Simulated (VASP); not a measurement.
# CdSi15C16 (a cell with a defect) in VASP: further runs

CdSi15C16 (a cell with a defect) is run at these levels: PBE, LDA; tasks: single point.

All numbers are computed with VASP 6.6.1; they aren't measurements. Logs are shortened: lines on timing, memory, paths and dates and some standing lists are left out, and cuts for length are marked.

## Step 1: The cell of the first run

The cell holds a defect, 32 atoms: a = 6.188 Å, b = 6.188 Å, c = 10.129 Å, α = 90.00°, β = 90.00°, γ = 120.00°.

## Step 2: Single point, PBE

INCAR reads:

```
ALGO     = Normal         # electronic algorithm
EDIFF    = 1E-6           # SCF threshold, eV
ENCUT    = 520            # plane-wave cutoff, eV
GGA      = PE             # functional
GGA_COMPAT= F            
ISIF     = 2              # what is computed and relaxed
ISMEAR   = 0              # smearing method
LASPH    = T              # aspherical terms in the spheres
LCHARG   = F              # write CHGCAR
LREAL    = Auto         
LWAVE    = F              # write WAVECAR
NBANDS   = 90             # bands
NELM     = 120            # most SCF steps
PREC     = Accurate       # precision mode
SIGMA    = 0.01           # smearing width, eV
```

KPOINTS reads:

```
Automatic mesh
0
Gamma
  1 1 1
  0.25 0.25 0.25
```

POSCAR reads:

```
CdSi15C16
1.0
    6.1879230256      0.0000000581      0.0000000000
   -3.0939615631      5.3588985078      0.0000000000
    0.0000000000      0.0000000000     10.1287833594
Si Cd C
15 1 16
Direct
    0.3341496943      0.1637101465      0.9382048907
    0.0018577494     -0.0075253449      0.6916831135
   -0.0032909656      0.0022342935      0.1837957369
    0.3330916072      0.6648452613      0.9373524713
    0.1738058160      0.8427962762      0.4344356438
   -0.0017722142      0.4996491022      0.6928891188
   -0.0040603959      0.5040955826      0.1833477398
    0.8345817613      0.1660500473      0.9373204567
    0.6577157199      0.3257470730      0.4342186027
    0.5017155457     -0.0031530639      0.6878192601
    0.4992868656     -0.0003340268      0.1870680823
    0.8337976868      0.6664065185      0.9389335326
    0.6736294057      0.8290658261      0.4398054969
    0.5052461495      0.4960216379      0.6926248170
    0.4969260444      0.5021857051      0.1842568818
    0.1705878291      0.3351571602      0.4335414410
    0.3365643168      0.1613183658      0.7521734270
    0.1590819824      0.3384549697      0.2272213724
   -0.0116393123     -0.0333363475      0.5113500394
   -0.0010527257     -0.0018680321     -0.0013215402
    0.3353527622      0.6626918280      0.7493316601
    0.1648354279      0.8386200933      0.2484859145
   -0.0284095276      0.5296200757      0.5087342417
   -0.0019769807      0.5018703237     -0.0020794277
    0.8357318436      0.1627476163      0.7493901651
    0.6615950055      0.3348351549      0.2484969671
    0.5039499270     -0.0033848532      0.5011627320
    0.5006423662     -0.0014804664      0.0006195489
    0.8347750153      0.6636522949      0.7576762199
    0.6651293689      0.8339426811      0.2506079983
    0.5372665785      0.5149110367      0.5133136896
    0.5004926800      0.4997427613     -0.0014863111
```

Potentials or basis: VASP PAW PBE potentials, release 64 (Si, Cd, C).

Launch:

```console
$ cat potpaw_PBE.64/Si/POTCAR potpaw_PBE.64/Cd/POTCAR potpaw_PBE.64/C/POTCAR > POTCAR
$ mpirun -np 1 vasp_std > vasp.out
```

OUTCAR:

```text
EDIFF = 1E-6
   ENCUT = 520
   GGA = PE
   ISIF = 2
   ISMEAR = 0
   LASPH = T
   LREAL = Auto
   NELM = 120
   PREC = Accurate

 ion  position               nearest neighbor table
   1  0.334  0.164  0.938-  17 1.88  28 1.89  20 1.90  32 1.90  14 3.06   2 3.07   3 3.08  11 3.08
                            15 3.08   4 3.08  12 3.09   8 3.09   8 3.10  12 3.10   4 3.10  10 3.11
   2  0.002  0.992  0.692-  19 1.83  29 1.88  25 1.90  17 1.90   6 3.04  12 3.05   1 3.07  14 3.07
                            10 3.08   8 3.09  13 3.10  10 3.11  14 3.12   5 3.12  16 3.20
   3  0.997  0.002  0.184-  18 1.86  20 1.88  22 1.89  30 1.90   8 3.05  12 3.06  11 3.07   1 3.08
                             7 3.08  15 3.09  15 3.09  16 3.10   7 3.11   5 3.11  11 3.12  13 3.12
   4  0.333  0.665  0.937-  32 1.89  24 1.90  28 1.90  21 1.90  15 3.05   6 3.06   7 3.08  14 3.08
                             1 3.08   8 3.09  10 3.09  12 3.09  12 3.09  11 3.10   8 3.10   1 3.10
   5  0.174  0.843  0.434-  19 1.84  23 1.86  22 1.88  27 1.90   9 2.99  11 3.05  13 3.05  16 3.06
                            10 3.11   3 3.11   2 3.12   7 3.12  16 3.13  13 3.14
   6  0.998  0.500  0.693-  29 1.87  23 1.89  25 1.89  21 1.90   2 3.04  14 3.04   8 3.05   4 3.06
                            12 3.06  10 3.09  10 3.10  14 3.15  16 3.19
   7  0.996  0.504  0.183-  18 1.82  24 1.88  26 1.91  22 1.91  12 3.03   4 3.08   3 3.08   8 3.08
                            15 3.08  11 3.09  11 3.10  15 3.11   3 3.11   9 3.12   5 3.12  16 3.13
   8  0.835  0.166  0.937-  20 1.89  28 1.90  24 1.90  25 1.90   3 3.05   6 3.05   7 3.08   4 3.09
                             2 3.09  12 3.09   1 3.09  10 3.09   1 3.10  12 3.10   4 3.10  11 3.10
   9  0.658  0.326  0.434-  31 1.85  23 1.87  26 1.88  27 1.89   5 2.99  16 3.04  11 3.05  13 3.07
                            15 3.11  10 3.12   7 3.12  13 3.12  14 3.14  16 3.14
  10  0.502  0.997  0.688-  17 1.88  27 1.89  25 1.90  21 1.90  14 3.08   2 3.08   4 3.09   6 3.09
                             8 3.09   6 3.10  13 3.10   1 3.11   2 3.11  14 3.11   5 3.11   9 3.12
  11  0.499  1.000  0.187-  28 1.89  30 1.89  22 1.90  26 1.90   9 3.05   5 3.05   3 3.07  15 3.07
                             1 3.08   7 3.09   7 3.10   4 3.10   8 3.10  15 3.12   3 3.12
  12  0.834  0.666  0.939-  29 1.84  24 1.86  20 1.88  32 1.89   7 3.03  14 3.05   2 3.05   6 3.06
                             3 3.06  15 3.07   1 3.09   8 3.09   4 3.09   4 3.09   8 3.10   1 3.10
  13  0.674  0.829  0.440-  19 1.84  31 1.85  27 1.91  30 1.92   5 3.05   9 3.07  16 3.09   2 3.10
                            10 3.10  16 3.10   3 3.12  14 3.12   9 3.12  15 3.13   5 3.14
  14  0.505  0.496  0.693-  31 1.82  29 1.88  17 1.89  21 1.89   6 3.04  12 3.05   1 3.06   2 3.07
                            10 3.08   4 3.08  10 3.11   2 3.12  13 3.12   9 3.14   6 3.15  16 3.18
  15  0.497  0.502  0.184-  18 1.86  32 1.88  26 1.89  30 1.90   4 3.05  11 3.07  12 3.07  16 3.07
                             7 3.08   1 3.08   3 3.09   3 3.09   7 3.11   9 3.11  11 3.12  13 3.13
  16  0.171  0.335  0.434-  18 2.09  31 2.12  19 2.13  23 2.24   9 3.04   5 3.06  15 3.07  13 3.09
                             3 3.10  13 3.10   5 3.13   7 3.13   9 3.14  14 3.18   6 3.19   2 3.20
  17  0.337  0.161  0.752-  10 1.88   1 1.88  14 1.89   2 1.90
  18  0.159  0.338  0.227-   7 1.82   3 1.86  15 1.86  16 2.09
  19  0.988  0.967  0.511-   2 1.83  13 1.84   5 1.84  16 2.13
  20  0.999  0.998  0.999-   3 1.88  12 1.88   8 1.89   1 1.90
  21  0.335  0.663  0.749-  14 1.89   6 1.90  10 1.90   4 1.90
[... 213 lines left out ...]
   LORBIT       =      0    0 simple, 1 ext, 2 COOP (PROOUT), +10 PAW based schemes
   GGA     = PE    functional components
   LHFCALC =     F    Hartree Fock is set to
   AEXX    =    0.0000 exact exchange contribution
   IVDW    =     0    specifies the selected vdW correction
   LEPSILON=     F    determine dielectric tensor
   LRPA    =     F    only Hartree local field effects (RPA)
 non-spin polarized calculation
 Gauss-broadening in eV      SIGMA  =   0.01
  energy-cutoff  :      520.00
  volume of cell :      335.88
 maximum number of plane-waves:      9024
 NGX is ok and might be reduce to    48
   NGX = 23   NGY = 23   NGZ = 37

 number of electron     136.0000003 magnetization

 Free energy of the ion-electron system (eV)
  ---------------------------------------------------
  ext. energy  EPLUGINS =         0.00000000
  ---------------------------------------------------
  free energy    TOTEN  =      -235.22584254 eV

  energy without entropy =     -235.22584254  energy(sigma->0) =     -235.22584254

 E-fermi :   7.9940     XC(G=0): -11.4087

 val. band max:        7.9459150314   @ k =   0.5000  -0.2500   0.2500
 cond. band min:       8.0991649740   @ k =   0.5000  -0.2500   0.2500
 fundamental gap:      0.1532499425
 Fermi energy:         7.9939580732

 k-point     1 :       0.2500    0.2500    0.2500
  band No.  band energies     occupation
      1      -6.7830      2.00000
      2      -6.2210      2.00000
      3      -5.8833      2.00000
      4      -5.6473      2.00000
      5      -5.3380      2.00000
      6      -5.1516      2.00000
[... 487 lines left out ...]
     79      13.3248      0.00000
     80      13.4093      0.00000
 [bands above 80 left out]

------------------------ aborting loop because EDIFF is reached ----------------------------------------

  FORCE on cell =-STRESS in cart. coord.  units (eV):
  Direction    XX          YY          ZZ          XY          YZ          ZX
  --------------------------------------------------------------------------------------
  -------------------------------------------------------------------------------------
  Total        6.5708170      6.3724245     23.9859559     -0.2459477     -0.8313040      1.9608047
  in kB       31.3438424     30.3974788    114.4168253     -1.1732098     -3.9654524      9.3533504
  external PRESSURE =      58.7193821 kB  Pullay stress =       0.0000000 kB

 VOLUME and BASIS-vectors are now :
 -----------------------------------------------------------------------------
  energy-cutoff  :      520.00
  volume of cell :      335.88
      direct lattice vectors                 reciprocal lattice vectors
     6.187923026  0.000000058  0.000000000     0.161605112  0.093302757  0.000000000
    -3.093961563  5.358898508  0.000000000    -0.000000002  0.186605511  0.000000000
     0.000000000  0.000000000 10.128783359     0.000000000  0.000000000  0.098728541

 POSITION                                       TOTAL-FORCE (eV/Angst)
 -----------------------------------------------------------------------------------
      1.56118      0.87731      9.50287        -0.094543      0.132934      0.082457
     -3.05918      5.31857      7.00591        -0.008769      0.025455      0.256749
      6.16065      0.01197      1.86163        -0.019005      0.091223      0.022261
      0.00414      3.56284      9.49424        -0.050300      0.052612     -0.074603
     -1.53208      4.51646      4.40030         0.073523     -0.491361      0.117632
      4.63106      2.67757      7.01812         0.066347      0.017663     -0.440717
[... 24 lines left out ...]
      1.73145      2.75936      5.19924         0.326511     -0.211272     -0.180298
      1.55083      2.67807     10.11373         0.121084     -0.000023      0.059301
 -----------------------------------------------------------------------------------
    total drift:                               -0.019485      0.047139      0.019539

  FREE ENERGIE OF THE ION-ELECTRON SYSTEM (eV)
  ---------------------------------------------------
  free  energy   TOTEN  =      -235.2258425404 eV

  energy  without entropy=     -235.2258425404  energy(sigma->0) =     -235.22584254
```

OSZICAR:

```text
N       E                     dE             d eps       ncg     rms          rms(c)
DAV:   1     0.492418941339E+03    0.49242E+03   -0.63376E+04  1080   0.138E+03
DAV:   2    -0.215943610772E+03   -0.70836E+03   -0.68327E+03  1316   0.260E+02
DAV:   3    -0.262617999800E+03   -0.46674E+02   -0.46263E+02  1312   0.653E+01
DAV:   4    -0.263630066279E+03   -0.10121E+01   -0.10089E+01  1344   0.105E+01
DAV:   5    -0.263654108935E+03   -0.24043E-01   -0.24016E-01  1328   0.159E+00    0.357E+01
DAV:   6    -0.235684783280E+03    0.27969E+02   -0.90449E+01  1536   0.453E+01    0.190E+01
DAV:   7    -0.235370553865E+03    0.31423E+00   -0.13213E+01  1264   0.121E+01    0.853E+00
DAV:   8    -0.235246351910E+03    0.12420E+00   -0.75913E-01  1296   0.269E+00    0.348E+00
DAV:   9    -0.235230469920E+03    0.15882E-01   -0.33102E-01  1336   0.167E+00    0.898E-01
DAV:  10    -0.235225441788E+03    0.50281E-02   -0.12890E-01  1352   0.827E-01    0.368E-01
DAV:  11    -0.235225203070E+03    0.23872E-03   -0.12167E-02  1256   0.312E-01    0.230E-01
DAV:  12    -0.235225849516E+03   -0.64645E-03   -0.30490E-03  1336   0.167E-01    0.104E-01
DAV:  13    -0.235225829919E+03    0.19597E-04   -0.86824E-04  1360   0.762E-02    0.447E-02
DAV:  14    -0.235225841533E+03   -0.11613E-04   -0.17401E-04  1248   0.406E-02    0.160E-02
DAV:  15    -0.235225842004E+03   -0.47117E-06   -0.16195E-05  1272   0.131E-02    0.762E-03
DAV:  16    -0.235225842540E+03   -0.53659E-06   -0.34403E-06   952   0.633E-03
   1 F= -.23522584E+03 E0= -.23522584E+03  d E =-.113164E-12
```

It took 6.8 min on 1 thread of Intel Xeon (Emerald Rapids), shared host; peak memory 0.48 GiB.

Results:

| Item | Value |
| --- | --- |
| Free energy | -235.2258 eV |
| Pressure | 5.9 GPa |
| Largest force | 0.794 eV/Å |
| Band gap on the k mesh | 0.15 eV |

Forces on the atoms (eV/Å):
```
Si  -0.095  0.133  0.082
Si  -0.009  0.025  0.257
Si  -0.019  0.091  0.022
Si  -0.050  0.053 -0.075
Si   0.074 -0.491  0.118
Si   0.066  0.018 -0.441
Si  -0.168  0.081 -0.011
Si  -0.123  0.045 -0.054
Si   0.414  0.353  0.251
Si   0.138 -0.083 -0.017
Si  -0.143  0.121 -0.021
Si  -0.231  0.013 -0.016
Si  -0.602  0.258 -0.448
Si   0.026  0.083  0.272
Si  -0.131 -0.054 -0.088
Cd  -0.498  0.286  0.062
C   -0.172  0.082 -0.186
C    0.365 -0.154 -0.093
C    0.249 -0.199  0.107
C    0.049 -0.042 -0.001
C   -0.154  0.094  0.130
C    0.132 -0.106 -0.058
C    0.383 -0.300  0.155
C    0.071 -0.089 -0.010
C   -0.140  0.090  0.084
C    0.098 -0.097 -0.069
C   -0.110  0.043  0.035
C    0.095 -0.041  0.000
C   -0.160  0.112 -0.022
C    0.197 -0.113  0.155
C    0.327 -0.211 -0.180
C    0.121  0.000  0.059
```

Stress tensor (GPa, compression positive):
```
 3.13 -0.12  0.94
-0.12  3.04 -0.40
 0.94 -0.40 11.44
```

Caveat: the k points lie up to 0.59 Å⁻¹ apart.

(Continued in part 2 of 2.)
